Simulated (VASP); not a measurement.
## H-terminated Si(111): relaxation, ionisation energy and affinity

Where do the bulk band edges lie against the vacuum outside H-terminated Si(111)?

Program: VASP 6.6.1. Level of theory: PBEsol; plane waves and PAW (Si), in the first sound run; inputs show where later runs differ. Results are calculated unless marked as measured.

Experimental background.

For Si, diamond cubic (unstructured n-type silicon wafer, reference for black silicon, 300 K), “Enhanced near-infrared absorber: two-step fabricated structured black silicon and its device application” (2018, pmc:6179974) gives, by absorptance spectroscopy with Tauc analysis: band gap (indirect optical gap from Tauc plot of Kubelka-Munk function) 1.12 eV [Extrapolated Tauc tangent of Kubelka-Munk function at room temperature; phonon-assisted …].

### Step 1. Set-up

The structure is cubic, space group Fd-3m (No. 227). Conventional cell: a = 5.430 Å, b = 5.430 Å, c = 5.430 Å, α = 90.00°, β = 90.00°, γ = 90.00°. Si has 4 Si at 2.35 Å nearest.

As a file:

```xyz
2
Lattice="0.0000 2.7150 2.7150 2.7150 0.0000 2.7150 2.7150 2.7150 0.0000" Properties=species:S:1:pos:R:3 pbc="T T T"
Si    0.0000    0.0000    0.0000
Si    1.3575    1.3575    1.3575
```

### Step 2. Relaxing the bulk crystal

First cell and atoms are relaxed at a raised cutoff, so that later runs start from this functional's own cell.

Input file INCAR:

```
SYSTEM = Si
PREC = Accurate
ENCUT = 350
EDIFF = 1E-06
NELM = 120
ISMEAR = 0
SIGMA = 0.03
LREAL = .FALSE.
ALGO = Normal
GGA = PS
NBANDS = 10
LORBIT = 11
LWAVE = .FALSE.
LCHARG = .FALSE.
KPAR = 4
IBRION = 2
NSW = 40
ISIF = 3
EDIFFG = -0.02
POTIM = 0.4
```

Input file POSCAR:

```
Si
1.0
    0.0000000000      2.7150000000      2.7150000000
    2.7150000000      0.0000000000      2.7150000000
    2.7150000000      2.7150000000      0.0000000000
Si
2
Direct
    0.0000000000      0.0000000000      0.0000000000
    0.2500000000      0.2500000000      0.2500000000
```

Input file KPOINTS:

```
Automatic mesh
0
Gamma
6 6 6
0 0 0
```

Potentials, in the order of the species: Si (PBE family, release 64).

Launch:

```console
$ mpirun -np 4 vasp_std
```

Log:

```text
[banner, memory and clock lines left out]
running    4 mpi-ranks, on    1 nodes
 distrk:  each k-point on    1 cores,    4 groups
 distr:  one band on    1 cores,    1 groups

 POSCAR found type information on POSCAR Si
 POSCAR found :  1 types and       2 ions
|                                                                             |
|               ----> ADVICE to this user running VASP <----                  |
|                                                                             |
|     You enforced a specific xc type in the INCAR file but a different       |
|     [... a line on the potential file left out ...]
|     I HOPE YOU KNOW WHAT YOU ARE DOING!                                     |
|                                                                             |

 LDA part: xc-table for (Slater+PW92), standard interpolation
 POSCAR, INCAR and KPOINTS ok, starting setup
 FFT: planning ... GRIDC
 FFT: planning ... GRID_SOFT
 FFT: planning ... GRID
 WAVECAR not read
 entering main loop
       N       E                     dE             d eps       ncg     rms          rms(c)
DAV:   1     0.203740583548E+01    0.20374E+01   -0.25667E+03   320   0.442E+02
DAV:   2    -0.112452083271E+02   -0.13283E+02   -0.12137E+02   442   0.696E+01
DAV:   3    -0.116908999952E+02   -0.44569E+00   -0.44466E+00   406   0.111E+01
DAV:   4    -0.116946684281E+02   -0.37684E-02   -0.37678E-02   414   0.120E+00
DAV:   5    -0.116946846753E+02   -0.16247E-04   -0.16247E-04   404   0.725E-02    0.501E+00
DAV:   6    -0.115371440036E+02    0.15754E+00   -0.89086E-02   358   0.128E+00    0.300E+00
DAV:   7    -0.114653148531E+02    0.71829E-01   -0.15765E-01   358   0.179E+00    0.188E-01
DAV:   8    -0.114658921677E+02   -0.57731E-03   -0.52742E-03   354   0.438E-01    0.799E-02
DAV:   9    -0.114659522586E+02   -0.60091E-04   -0.88309E-05   436   0.649E-02    0.543E-02
DAV:  10    -0.114659635571E+02   -0.11298E-04   -0.10489E-05   378   0.190E-02    0.761E-03
DAV:  11    -0.114659632574E+02    0.29967E-06   -0.45682E-07   280   0.366E-03
   1 F= -.11465963E+02 E0= -.11465963E+02  d E =-.114660E+02
 curvature:   0.00 expect dE= 0.000E+00 dE for cont linesearch  0.000E+00
 trial: gam= 0.00000 g(F)=  0.415E-47 g(S)=  0.402E-03 ort = 0.000E+00 (trialstep = 0.100E+01)
 search vector abs. value=  0.402E-03
 bond charge predicted
       N       E                     dE             d eps       ncg     rms          rms(c)
DAV:   1    -0.114662226733E+02   -0.25912E-03   -0.48389E-03   340   0.322E-01    0.668E-02
DAV:   2    -0.114661294784E+02    0.93195E-04   -0.96329E-05   344   0.533E-02    0.410E-02
DAV:   3    -0.114660815243E+02    0.47954E-04   -0.95900E-05   334   0.413E-02    0.119E-02
DAV:   4    -0.114660812735E+02    0.25081E-06   -0.14601E-06   316   0.836E-03
   2 F= -.11466081E+02 E0= -.11466081E+02  d E =-.118016E-03
 trial-energy change:   -0.000118  1 .order   -0.000125   -0.000402    0.000151
 step:   0.7105(harm=  0.7263)  dis= 0.00000  next Energy=   -11.466103 (dE=-0.140E-03)
 reached required accuracy - stopping structural energy minimisation
```

Run time: 3 s. Hardware: 4 MPI ranks of Intel Xeon Platinum 8488C (Sapphire Rapids), shared host; peak memory 0.48 GiB; 9.2 s of CPU time.

Lines that name or quote the potential files are left out of all logs, and their timing lines are given in words.

OUTCAR, selected parts (step 2):

```text
ion  position               nearest neighbor table
   1  0.000  0.000  0.000-   2 2.35   2 2.35   2 2.35   2 2.35
   2  0.250  0.250  0.250-   1 2.35   1 2.35   1 2.35   1 2.35

  LATTYP: Found a face centered cubic cell.
 ALAT       =     5.4300000000

 Subroutine GETGRP returns: Found 48 space group operations
 (whereof 24 operations were pure point group operations)

The static configuration has the point symmetry T_d .
 The point group associated with its full space group is O_h .

 Found     16 irreducible k-points:

   k-points           NKPTS =     16   k-points in BZ     NKDIM =     16   number of bands    NBANDS=     10

   dimension x,y,z NGX =    24 NGY =   24 NGZ =   24
   dimension x,y,z NGXF=    48 NGYF=   48 NGZF=   48

   ENCUT  =  350.0 eV  25.72 Ry    5.07 a.u.   5.86  5.86  5.86*2*pi/ulx,y,z

   NELECT =       8.0000    total number of electrons

 k-points in reciprocal lattice and weights: Automatic mesh
   0.00000000  0.00000000  0.00000000       0.005
   0.16666667  0.00000000  0.00000000       0.037
   0.33333333  0.00000000  0.00000000       0.037
   0.50000000  0.00000000  0.00000000       0.019
   0.16666667  0.16666667  0.00000000       0.028
   0.33333333  0.16666667  0.00000000       0.111
   0.50000000  0.16666667  0.00000000       0.111
  -0.33333333  0.16666667  0.00000000       0.111
  -0.16666667  0.16666667  0.00000000       0.056
[...]
-0.33333333  0.33333333  0.16666667       0.111
  -0.33333333  0.50000000  0.16666667       0.056

 average (electrostatic) potential at core
       1 -83.0731       2 -83.0731

 E-fermi :   5.8880

 k-point     1 :       0.0000    0.0000    0.0000
  band No.  band energies     occupation
      1      -6.2080      2.00000
      2       5.7549      2.00000
      3       5.7549      2.00000
      4       5.7549      2.00000
      5       8.2667      0.00000
      6       8.2667      0.00000
      7       8.2667      0.00000
      8       9.0276      0.00000
      9      13.4393      0.00000
    ...

 k-point     2 :       0.1667    0.0000    0.0000
  band No.  band energies     occupation
      1      -5.8467      2.00000
      2       3.3577      2.00000
      3       5.3010      2.00000
      4       5.3010      2.00000
      5       8.0285      0.00000
      6       8.9169      0.00000
      7       8.9169      0.00000
      8      11.1210      0.00000
      9      12.7789      0.00000
    ...

 k-point     3 :       0.3333    0.0000    0.0000
  band No.  band energies     occupation
      1      -4.8295      2.00000
      2       0.3994      2.00000
      3       4.7511      2.00000
      4       4.7511      2.00000
      5       7.4295      0.00000
      6       9.2005      0.00000
      7       9.2005      0.00000
      8      13.4441      0.00000
      9      13.6739      0.00000
    ...

  Total       -0.0313902     -0.0313902     -0.0313902      0.0000000      0.0000000     -0.0000000
  in kB       -1.2504690     -1.2504690     -1.2504690      0.0000000      0.0000000     -0.0000000
  external PRESSURE =      -1.2504690 kB  Pullay stress =       0.0000000 kB

  energy-cutoff  :      350.00
  volume of cell :       40.22
      direct lattice vectors                 reciprocal lattice vectors
     0.000000000  2.719363274  2.719363274    -0.183866571  0.183866571  0.183866571
     2.719363274  0.000000000  2.719363274     0.183866571 -0.183866571  0.183866571
     2.719363274  2.719363274 -0.000000000     0.183866571  0.183866571 -0.183866571

 POSITION                                       TOTAL-FORCE (eV/Angst)
 -----------------------------------------------------------------------------------
      2.71936      2.71936      5.43873        -0.000000     -0.000000     -0.000000
      1.35968      1.35968      1.35968         0.000000      0.000000      0.000000
 -----------------------------------------------------------------------------------
    total drift:                               -0.000000     -0.000000     -0.000000

  FREE ENERGIE OF THE ION-ELECTRON SYSTEM (eV)
  ---------------------------------------------------
  free  energy   TOTEN  =       -11.4660812735 eV

  energy  without entropy=      -11.4660812735  energy(sigma->0) =      -11.46608127

 reached required accuracy - stopping structural energy minimisation

 total charge
# of ion       s       p       d       tot
------------------------------------------
    1        0.750   0.940   0.000   1.690
    2        0.750   0.940   0.000   1.690
--------------------------------------------------
tot          1.499   1.881   0.000   3.380

[... 3 further parts left out ...]
```

CONTCAR:

```
Si
   1.00000000000000
     0.0000000000000000    2.7193632736543036    2.7193632736543036
     2.7193632736543036    0.0000000000000000    2.7193632736543036
     2.7193632736543036    2.7193632736543036   -0.0000000000000000
  Si
     2
Direct
     1.0000000000000000    1.0000000000000000    0.0000000000000000
     0.2500000000000000    0.2500000000000000    0.2500000000000000
```

The PAW data sets were made with PBE, which is usual practice but a small mismatch for other functionals. The run keeps the 48 symmetry operations of its start, so it cannot find a distortion of lower symmetry.

Step by step:

```
step  energy less that of the first step (eV)  largest force (eV/Å)  pressure (GPa)  volume (Å³)
   1                                   0.0000                0.0000            0.33        40.03
   2                                  -0.0001                0.0000           -0.12        40.22
```

```
conventional cell, symmetrised  before  after  change
                         a (Å)   5.430  5.439  +0.2 %
                         b (Å)   5.430  5.439  +0.2 %
                         c (Å)   5.430  5.439  +0.2 %
              volume (Å³/atom)   20.01  20.11  +0.5 %
```

The relaxed structure:

```cif
data_structure
_symmetry_space_group_name_H-M 'P 1'
_symmetry_Int_Tables_number 1
_cell_length_a 3.8458
_cell_length_b 3.8458
_cell_length_c 3.8458
_cell_angle_alpha 60.000
_cell_angle_beta 60.000
_cell_angle_gamma 60.000
_cell_volume 40.22
loop_
_atom_site_label
_atom_site_type_symbol
_atom_site_fract_x
_atom_site_fract_y
_atom_site_fract_z
_atom_site_occupancy
Si1 Si 0.00000 0.00000 0.00000 1
Si2 Si 0.25000 0.25000 0.25000 1
```

Numbers from this step:

| Property | Result |
| --- | --- |
| electronic cycles | 15 |
| electrons | 8 |
| free energy (TOTEN) | -11.47 eV |
| Fermi energy | 5.888 eV |

The run ended after 2 ionic steps, 0.000 eV below its first step, once forces and stress met EDIFFG = -0.02.

### Step 3. Band edges of the bulk

A static bulk run at the slab's cutoff gives the band edges and the core potentials that tie them to the slab.

Input file INCAR:

```
SYSTEM = Si
PREC = Normal
ENCUT = 320
EDIFF = 1E-06
NELM = 120
ISMEAR = 0
SIGMA = 0.03
LREAL = .FALSE.
ALGO = Normal
GGA = PS
NBANDS = 10
LORBIT = 11
LWAVE = .FALSE.
LCHARG = .FALSE.
KPAR = 4
```

Input file POSCAR:

```
Si
1.0
    0.0000000000      2.7193632737      2.7193632737
    2.7193632737      0.0000000000      2.7193632737
    2.7193632737      2.7193632737      0.0000000000
Si
2
Direct
    0.0000000000      0.0000000000      0.0000000000
    0.2500000000      0.2500000000      0.2500000000
```

Input file KPOINTS:

```
Automatic mesh
0
Gamma
14 14 14
0 0 0
```

Launch:

```console
$ mpirun -np 4 vasp_std
```

Log:

```text
[banner, memory and clock lines left out]
running    4 mpi-ranks, on    1 nodes
 distrk:  each k-point on    1 cores,    4 groups
 distr:  one band on    1 cores,    1 groups

 POSCAR found type information on POSCAR Si
 POSCAR found :  1 types and       2 ions
 [... a notice as in an earlier step ...]

 LDA part: xc-table for (Slater+PW92), standard interpolation
 POSCAR, INCAR and KPOINTS ok, starting setup
 FFT: planning ... GRIDC
 FFT: planning ... GRID_SOFT
 FFT: planning ... GRID
 WAVECAR not read
 entering main loop
       N       E                     dE             d eps       ncg     rms          rms(c)
DAV:   1     0.871321123895E+00    0.87132E+00   -0.24592E+03  2080   0.419E+02
DAV:   2    -0.113952057961E+02   -0.12267E+02   -0.11773E+02  2976   0.674E+01
DAV:   3    -0.117083674156E+02   -0.31316E+00   -0.31280E+00  2584   0.969E+00
DAV:   4    -0.117103951672E+02   -0.20278E-02   -0.20275E-02  2562   0.982E-01
DAV:   5    -0.117104133950E+02   -0.18228E-04   -0.18228E-04  2602   0.791E-02    0.500E+00
DAV:   6    -0.115587440594E+02    0.15167E+00   -0.86214E-02  2330   0.125E+00    0.300E+00
DAV:   7    -0.114895476960E+02    0.69196E-01   -0.15253E-01  2368   0.175E+00    0.185E-01
DAV:   8    -0.114900637166E+02   -0.51602E-03   -0.51539E-03  2346   0.430E-01    0.794E-02
DAV:   9    -0.114901190576E+02   -0.55341E-04   -0.86145E-05  2800   0.626E-02    0.543E-02
DAV:  10    -0.114901300534E+02   -0.10996E-04   -0.10858E-05  2352   0.191E-02    0.825E-03
DAV:  11    -0.114901297345E+02    0.31885E-06   -0.39928E-07  1624   0.346E-03
   1 F= -.11490130E+02 E0= -.11490130E+02  d E =-.539210E-12
```

Run time: 4 s. Hardware: 4 MPI ranks; peak memory 0.47 GiB.

Parts of OUTCAR (step 3):

```text
  LATTYP: Found a face centered cubic cell.
 ALAT       =     5.4387265474

 Found    104 irreducible k-points:

   k-points           NKPTS =    104   k-points in BZ     NKDIM =    104   number of bands    NBANDS=     10

   dimension x,y,z NGX =    18 NGY =   18 NGZ =   18
   dimension x,y,z NGXF=    36 NGYF=   36 NGZF=   36

   ENCUT  =  320.0 eV  23.52 Ry    4.85 a.u.   5.61  5.61  5.61*2*pi/ulx,y,z

   NELECT =       8.0000    total number of electrons

 E-fermi :   5.8709

 k-point     1 :       0.0000    0.0000    0.0000
  band No.  band energies     occupation
      1      -6.2150      2.00000
      2       5.7460      2.00000
      3       5.7460      2.00000
      4       5.7460      2.00000
      5       8.2634      0.00000
      6       8.2634      0.00000
      7       8.2634      0.00000
      8       9.0185      0.00000
      9      13.4461      0.00000
    ...

 k-point     2 :       0.0714    0.0000    0.0000
  band No.  band energies     occupation
      1      -6.1481      2.00000
      2       5.0721      2.00000
      3       5.6364      2.00000
      4       5.6364      2.00000
      5       8.3127      0.00000
      6       8.4238      0.00000
      7       8.4238      0.00000
      8       9.5214      0.00000
      9      13.2265      0.00000
    ...

  Total       -0.0581472     -0.0581472     -0.0581472      0.0000000      0.0000000     -0.0000000
  in kB       -2.3163692     -2.3163692     -2.3163692      0.0000000      0.0000000     -0.0000000
  external PRESSURE =      -2.3163692 kB  Pullay stress =       0.0000000 kB

  energy-cutoff  :      320.00
  volume of cell :       40.22
      direct lattice vectors                 reciprocal lattice vectors
     0.000000000  2.719363274  2.719363274    -0.183866571  0.183866571  0.183866571
     2.719363274  0.000000000  2.719363274     0.183866571 -0.183866571  0.183866571
     2.719363274  2.719363274  0.000000000     0.183866571  0.183866571 -0.183866571

 POSITION                                       TOTAL-FORCE (eV/Angst)
 -----------------------------------------------------------------------------------
      0.00000      0.00000      0.00000         0.000000      0.000000      0.000000
      1.35968      1.35968      1.35968        -0.000000     -0.000000     -0.000000
 -----------------------------------------------------------------------------------
    total drift:                               -0.000000     -0.000000     -0.000000

  FREE ENERGIE OF THE ION-ELECTRON SYSTEM (eV)
  ---------------------------------------------------
  free  energy   TOTEN  =       -11.4901297345 eV

  energy  without entropy=      -11.4901297345  energy(sigma->0) =      -11.49012973

 total charge
# of ion       s       p       d       tot
------------------------------------------
    1        0.753   0.938   0.000   1.691
    2        0.753   0.938   0.000   1.691
--------------------------------------------------
tot          1.506   1.875   0.000   3.381

[... 2 parts as in an earlier step ...]

[... 7 further parts left out ...]
```

The gap is read on the k-mesh alone, so it is an upper bound where the band edges lie off the mesh.

This step gave:

```
electronic cycles              : 11
free energy (TOTEN)            : -11.49 eV
Fermi energy                   : 5.871 eV
metallic                       : no
gap on the k-mesh              : 0.4662 eV
least direct gap on the k-mesh : 2.517 eV
```

(Part 1 of 3 ends here.)

[Lines on the potential files, build, host, timing and source positions are cut from VASP's logs without a mark.]

[Logs are printed without paths, hosts, clocks, repeated set-up lines and the standing remarks that a program may print on its own settings, such as how far it seeks lower states.]

[Hosts, paths, dates, database ids (printed as entryN), source tags and the programs' standing remarks are cut or masked in the printed files.]

[Runs that stopped without an error message from VASP are left out.]

[In band tables of VASP the shares of atoms and orbitals are scaled to a sum of 1 inside the atoms' spheres.]
